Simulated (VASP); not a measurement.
Wanted: the native input for a VASP 6.6.1 run.

```
Task                   : single point
Functional             : PBE
Potentials or basis    : VASP PAW PBE potentials, release 64 (Tl_d, F)
Cutoff                 : 520 eV
k mesh                 : 6 × 6 × 4
Occupations            : gaussian, width 0.02 eV
Spin                   : no spin polarisation
Dipole correction      : no
Further INCAR settings : ALGO = Fast; EDIFF = 1e-06; NBANDS = 28
```

The structure of TlF lies in POSCAR:

```
TlF
1.0
    3.5257110449     -0.0222430404     -0.0249288497
   -0.0222430404      3.7437155378     -0.0163796539
   -0.0403513608     -0.0265131096      5.9051981592
Tl F
2 2
Direct
    0.4996536984     -0.0020196520      0.2553502411
    0.0065665124      0.5037009329      0.7445697344
    0.5007401866      0.0014988778      0.8621769764
   -0.0069603974      0.4968224848      0.1379030481
```

The cell isn't the ideal one: all atoms moved at random, cell strained at random.

One way to write it, as run:

INCAR

```
PREC     = Accurate       # precision mode
ENCUT    = 520            # plane-wave cutoff, eV
EDIFF    = 1E-6           # SCF threshold, eV
ISMEAR   = 0              # smearing method
SIGMA    = 0.02           # smearing width, eV
LREAL    = False          # projectors in reciprocal space
LASPH    = True           # aspherical terms in the spheres
NELM     = 100            # most SCF steps
ALGO     = Fast           # electronic algorithm
ISIF     = 2              # what is computed and relaxed
LWAVE    = False          # write WAVECAR
LCHARG   = False          # write CHGCAR
GGA      = PE             # functional
NBANDS   = 28             # bands
```

KPOINTS

```
regular mesh
0
Gamma
  6 6 4
```

Potentials or basis: VASP PAW PBE potentials, release 64 (Tl_d, F).

Run with:

```console
$ cat potpaw_PBE.64/Tl_d/POTCAR potpaw_PBE.64/F/POTCAR > POTCAR
$ mpirun -np 1 vasp_std > vasp.out
```

Results of the run:

```
Pressure               : 7.5 GPa
Largest force          : 0.955 eV/Å
Band gap on the k mesh : 2.80 eV, indirect (least direct gap 3.12 eV)
```

Caveat: spin-orbit coupling is left out, which as a rule narrows the gap of such compounds by several tenths of an eV.

Wall time 2.7 min on 1 thread of Intel(R) Xeon(R) Platinum 8488C (Sapphire Rapids) (shared host), peak memory 0.27 GiB.
